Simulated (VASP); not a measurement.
# Lu7Te2Pd2 (Imm2) in VASP: single point with PBEsol

Aim: the single point of Lu7Te2Pd2 with PBEsol.

All numbers are computed with VASP 6.6.1; they aren't measurements. Logs are shortened: lines on timing, memory, paths and dates and some standing lists are left out, and cuts for length are marked.

**1. The cell of the first run**

It takes space group Imm2 (No. 44, orthorhombic). The conventional cell has a = 3.943 Å, b = 15.421 Å, c = 9.592 Å, α = 90.00°, β = 90.00°, γ = 90.00°. Within 4.2 Å of Lu (site symmetry mm2) lie 3 Te at 3.21 to 3.25 Å and 10 Lu at 3.66 to 3.94 Å and 2 Pd at 3.71 Å. Lu (site symmetry m) has 3 Pd at 2.88 to 3.74 Å and 2 Te at 3.14 Å and 10 Lu at 3.47 to 3.94 Å within 4.0 Å. Within 3.7 Å of Lu (site symmetry m) lie 3 Pd at 2.84 to 3.17 Å and 1 Te at 3.14 Å and 8 Lu at 3.47 to 3.66 Å. Lu (site symmetry m) has 2 Pd at 2.84 Å and 3 Te at 3.11 to 3.18 Å and 9 Lu at 3.47 to 4.06 Å within 4.1 Å. Within 4.1 Å of Te (site symmetry mm2) lie 8 Lu at 3.14 to 3.21 Å and 2 Te at 3.94 Å. Within 4.1 Å of Te (site symmetry mm2) lie 7 Lu at 3.11 to 3.25 Å and 2 Te at 3.94 Å. Pd (site symmetry m) has 9 Lu at 2.84 to 3.74 Å and 2 Pd at 3.94 Å within 4.0 Å.

**2. Single point, PBEsol**

Contents of INCAR:

```
ALGO     = Normal         # electronic algorithm
EDIFF    = 1E-6           # SCF threshold, eV
ENCUT    = 520            # plane-wave cutoff, eV
GGA      = PS             # functional
ISIF     = 2              # what is computed and relaxed
ISMEAR   = -1             # smearing method
KPAR     = 4            
LASPH    = True           # aspherical terms in the spheres
LCHARG   = True           # write CHGCAR
LREAL    = False          # projectors in reciprocal space
LVHAR    = True         
LWAVE    = False          # write WAVECAR
NBANDS   = 114            # bands
NELM     = 100            # most SCF steps
PREC     = Accurate       # precision mode
SIGMA    = 0.1            # smearing width, eV
```

Contents of KPOINTS:

```
k-points
0
Gamma
  5 5 5
```

Contents of POSCAR:

```
Lu7Te2Pd2
1.0
   -1.9716453400      7.7107419400      4.7961424000
    1.9716453400     -7.7107419400      4.7961424000
    1.9716453400      7.7107419400     -4.7961424000
Lu Te Pd
7 2 2
Direct
    0.0003720821      0.0003720821      0.0000000000
    0.9137177728      0.2697901667      0.6439276061
    0.6258625606      0.2697901667      0.3560723939
    0.3104851549      0.6260278798      0.6844572751
    0.9415706048      0.6260278798      0.3155427249
    0.2849683720      0.4166332061      0.8683351659
    0.5482980402      0.4166332061      0.1316648341
    0.2650962183      0.7650962183      0.5000000000
    0.6619323423      0.6619323423      0.0000000000
    0.6941812888      0.9305484261      0.7636328627
    0.1669155633      0.9305484261      0.2363671373
```

Potentials or basis: VASP PAW PBE potentials, release 64 (Lu, Te, Pd).

The run is started by

```bash
$ cat potpaw_PBE.64/Lu/POTCAR potpaw_PBE.64/Te/POTCAR potpaw_PBE.64/Pd/POTCAR > POTCAR
$ mpirun -np 4 vasp_std > vasp.out
```

OUTCAR:

```text
EDIFF = 1E-6
   ENCUT = 520
   GGA = PS
   ISIF = 2
   ISMEAR = -1
   LASPH = True
   LREAL = False
   NELM = 100
   PREC = Accurate

 ion  position               nearest neighbor table
   1  0.000  0.000  0.000-   8 3.21   8 3.21   9 3.25   5 3.66   5 3.66   4 3.66   4 3.66   2 3.70
                             3 3.70   2 3.70   3 3.70
   2  0.914  0.270  0.644-  11 2.88  11 2.88   9 3.14   9 3.14   4 3.47   5 3.58   5 3.58   1 3.70
                             1 3.70   6 3.74
   3  0.626  0.270  0.356-  10 2.88  10 2.88   9 3.14   9 3.14   5 3.47   4 3.58   4 3.58   1 3.70
                             1 3.70   7 3.74
   4  0.310  0.626  0.684-  11 2.84  11 2.84   8 3.14  10 3.17   2 3.47   6 3.47   7 3.51   7 3.51
                             3 3.58   3 3.58   1 3.66   1 3.66
   5  0.942  0.626  0.316-  10 2.84  10 2.84   8 3.14  11 3.17   3 3.47   7 3.47   6 3.51   6 3.51
                             2 3.58   2 3.58   1 3.66   1 3.66
   6  0.285  0.417  0.868-  11 2.84  11 2.84   9 3.11   8 3.18   8 3.18   4 3.47   5 3.51   5 3.51
                             2 3.74
   7  0.548  0.417  0.132-  10 2.84  10 2.84   9 3.11   8 3.18   8 3.18   5 3.47   4 3.51   4 3.51
                             3 3.74
   8  0.265  0.765  0.500-   5 3.14   4 3.14   7 3.18   6 3.18   7 3.18   6 3.18   1 3.21   1 3.21

   9  0.662  0.662  0.000-   6 3.11   7 3.11   3 3.14   2 3.14   3 3.14   2 3.14   1 3.25
  10  0.694  0.931  0.764-   5 2.84   5 2.84   7 2.84   7 2.84   3 2.88   3 2.88   4 3.17
  11  0.167  0.931  0.236-   4 2.84   4 2.84   6 2.84   6 2.84   2 2.88   2 2.88   5 3.17

  LATTYP: Found a body centered orthorhombic cell.
 ALAT       =     3.9432906800
 B/A-ratio  =     2.4325583829
 C/A-ratio  =     3.9108158975

  Lattice vectors:

 A1 = (   1.9716453400,  -7.7107419400,  -4.7961424000)
 A2 = (  -1.9716453400,  -7.7107419400,   4.7961424000)
 A3 = (  -1.9716453400,   7.7107419400,  -4.7961424000)

Analysis of symmetry for initial positions (statically):
=====================================================================
 Subroutine PRICEL returns:
 Original cell was already a primitive cell.

 Routine SETGRP: Setting up the symmetry group for a
 body centered orthorhombic supercell.

 Subroutine GETGRP returns: Found  4 space group operations
 (whereof  4 operations were pure point group operations)
 out of a pool of  8 trial point group operations.

The static configuration has the point symmetry C_2v.

Analysis of symmetry for dynamics (positions and initial velocities):
=====================================================================
 Subroutine PRICEL returns:
[... 139 lines left out ...]
   NUPDOWN=      -1.0000    fix difference up-down
   EMIN   =  10.00;   EMAX   =-10.00  energy-range for DOS
   EFERMI =   0.00;   METHOD = LEGACY
   ISMEAR =    -1;   SIGMA  =   0.10  broadening in eV -4-tet -1-fermi 0-gaus
   EFERMI_NEDOS =   21; number of points for ismear=-14 and -15
   IALGO  =     38    algorithm
   IMIX   =      4    mixing-type and parameters
     AMIX     =   0.40;   BMIX     =  1.00
     AMIX_MAG =   1.60;   BMIX_MAG =  1.00
  volume/ion in A,a.u.               =      26.51       178.93
  Fermi-wavevector in a.u.,A,eV,Ry     =   1.460291  2.759549 29.013723  2.132448
  Thomas-Fermi vector in A             =   2.576757
   LORBIT       =      0    0 simple, 1 ext, 2 COOP (PROOUT), +10 PAW based schemes
   GGA     = PS    functional components
   LHFCALC =     F    Hartree Fock is set to
   AEXX    =    0.0000 exact exchange contribution
   IVDW    =     0    specifies the selected vdW correction
   LEPSILON=     F    determine dielectric tensor
   LRPA    =     F    only Hartree local field effects (RPA)
 non-spin polarized calculation
  energy-cutoff  :      520.00
  volume of cell :      291.66
 maximum number of plane-waves:      7882
 NGX is ok and might be reduce to    70
   NGX = 35   NGY = 35   NGZ = 35

 number of electron     207.0000007 magnetization

 Free energy of the ion-electron system (eV)
  ---------------------------------------------------
  ext. energy  EPLUGINS =         0.00000000
  ---------------------------------------------------
  free energy    TOTEN  =       -62.39808508 eV

  energy without entropy =      -62.10579110  energy(sigma->0) =      -62.25193809

 E-fermi :   4.3176     XC(G=0): -10.8505

 val. band max:        4.2873479021   @ k =  -0.4000   0.4000   0.2000
 cond. band min:       4.3355551810   @ k =   0.4000   0.4000   0.0000
 fundamental gap:      0.0482072789
 Fermi energy:         4.3175563559

 k-point     1 :       0.0000    0.0000    0.0000
  band No.  band energies     occupation
      1     -52.4982      2.00000
      2     -52.3689      2.00000
      3     -52.3682      2.00000
      4     -52.2909      2.00000
      5     -52.2907      2.00000
      6     -52.0638      2.00000
[... 2797 lines left out ...]
    113       6.2905      0.00000
    114       6.3350      0.00000

 [... further k-points ...]

------------------------ aborting loop because EDIFF is reached ----------------------------------------

  FORCE on cell =-STRESS in cart. coord.  units (eV):
  Direction    XX          YY          ZZ          XY          YZ          ZX
  --------------------------------------------------------------------------------------
  -------------------------------------------------------------------------------------
  Total       -9.0819344     -8.1607222     -7.6887710      0.0000000      0.0000000      0.0000000
  in kB      -49.8898179    -44.8293197    -42.2367489      0.0000000      0.0000000      0.0000000
  external PRESSURE =     -45.6519622 kB  Pullay stress =       0.0000000 kB

 VOLUME and BASIS-vectors are now :
 -----------------------------------------------------------------------------
  energy-cutoff  :      520.00
  volume of cell :      291.66
      direct lattice vectors                 reciprocal lattice vectors
    -1.971645340  7.710741940  4.796142400     0.000000000  0.064844603  0.104250449
     1.971645340 -7.710741940  4.796142400     0.253595304  0.000000000  0.104250449
     1.971645340  7.710741940 -4.796142400     0.253595304  0.064844603  0.000000000

 POSITION                                       TOTAL-FORCE (eV/Angst)
 -----------------------------------------------------------------------------------
      0.00000      0.00000      0.00357        -0.000000      0.000000     -0.000430
      0.00000      9.93032      2.58790         0.000000     -0.003993     -0.008786
      0.00000      5.49116      2.58790         0.000000      0.003993     -0.008786
      1.97165      2.84460      1.20890        -0.000000     -0.003190      0.012040
     -0.00000      4.86614      6.00504         0.000000      0.003190      0.012040
      1.97165      5.68027     -0.79968        -0.000000      0.006875      0.000786
      0.00000      2.03047      3.99646         0.000000     -0.006875      0.000786
      1.97165      0.00000      2.54288        -0.000000      0.000000      0.004796
      0.00000      0.00000      6.34944         0.000000      0.000000     -0.003391
      1.97165      4.06561      4.12994        -0.000000     -0.003714     -0.004527
      1.97165     -4.06561      4.12994        -0.000000      0.003714     -0.004527
 -----------------------------------------------------------------------------------
    total drift:                               -0.000001     -0.000003     -0.002606

  FREE ENERGIE OF THE ION-ELECTRON SYSTEM (eV)
  ---------------------------------------------------
  free  energy   TOTEN  =       -62.3980850829 eV

  energy  without entropy=      -62.1057910977  energy(sigma->0) =      -62.25193809
```

OSZICAR:

```text
N       E                     dE             d eps       ncg     rms          rms(c)
DAV:   1     0.427092299300E+04    0.42709E+04   -0.48088E+04  7918   0.579E+03
DAV:   2     0.966534485304E+03   -0.33044E+04   -0.31737E+04  8022   0.161E+03
DAV:   3     0.866092498745E+02   -0.87993E+03   -0.85410E+03  6548   0.450E+02
DAV:   4    -0.463083145834E+02   -0.13292E+03   -0.12741E+03  7110   0.141E+02
DAV:   5    -0.635991043806E+02   -0.17291E+02   -0.17096E+02 10720   0.431E+01    0.163E+01
DAV:   6    -0.625025060493E+02    0.10966E+01   -0.16479E+01 11056   0.393E+01    0.623E+00
DAV:   7    -0.624024446063E+02    0.10006E+00   -0.38942E+00  9152   0.151E+01    0.304E+00
DAV:   8    -0.624040426133E+02   -0.15980E-02   -0.11770E+00  9344   0.968E+00    0.130E+00
DAV:   9    -0.623928124732E+02    0.11230E-01   -0.19810E-01  8400   0.425E+00    0.581E-01
DAV:  10    -0.623973989839E+02   -0.45865E-02   -0.74805E-02  8496   0.149E+00    0.314E-01
DAV:  11    -0.623976862763E+02   -0.28729E-03   -0.90874E-03  9016   0.110E+00    0.200E-01
DAV:  12    -0.623980410619E+02   -0.35479E-03   -0.25108E-03  9512   0.374E-01    0.462E-02
DAV:  13    -0.623980716488E+02   -0.30587E-04   -0.58046E-04  8152   0.239E-01    0.259E-02
DAV:  14    -0.623980815911E+02   -0.99423E-05   -0.14668E-04  8576   0.115E-01    0.147E-02
DAV:  15    -0.623980848207E+02   -0.32296E-05   -0.39031E-05  8224   0.576E-02    0.570E-03
DAV:  16    -0.623980850829E+02   -0.26221E-06   -0.78067E-06  5744   0.243E-02
   1 F= -.62398085E+02 E0= -.62251938E+02  d E =-.292294E+00
```

Wall time 16 min (4 MPI ranks of Intel Xeon Platinum 8259CL at 2.50GHz (Skylake/Cascade Lake), shared host); peak memory 1.2 GiB.

Results:

```
Free energy            : -62.3981 eV
Pressure               : -4.6 GPa
Largest force          : 0.012 eV/Å
Band gap on the k mesh : zero (an odd number of electrons rules out a gap without spin polarisation)
```

Forces on the atoms (eV/Å):
```
Lu   0.000  0.000  0.000
Lu   0.000 -0.004 -0.009
Lu   0.000  0.004 -0.009
Lu   0.000 -0.003  0.012
Lu   0.000  0.003  0.012
Lu   0.000  0.007  0.001
Lu   0.000 -0.007  0.001
Te   0.000  0.000  0.005
Te   0.000  0.000 -0.003
Pd   0.000 -0.004 -0.005
Pd   0.000  0.004 -0.005
```

Caveat: the cell stands under tension; the PAW data sets were made with another functional, which shifts forces and pressure a little; spin-orbit coupling is left out, which moves the levels of the heavy elements.

The gap in the log of VASP goes by the Fermi energy; the results here count the filled bands.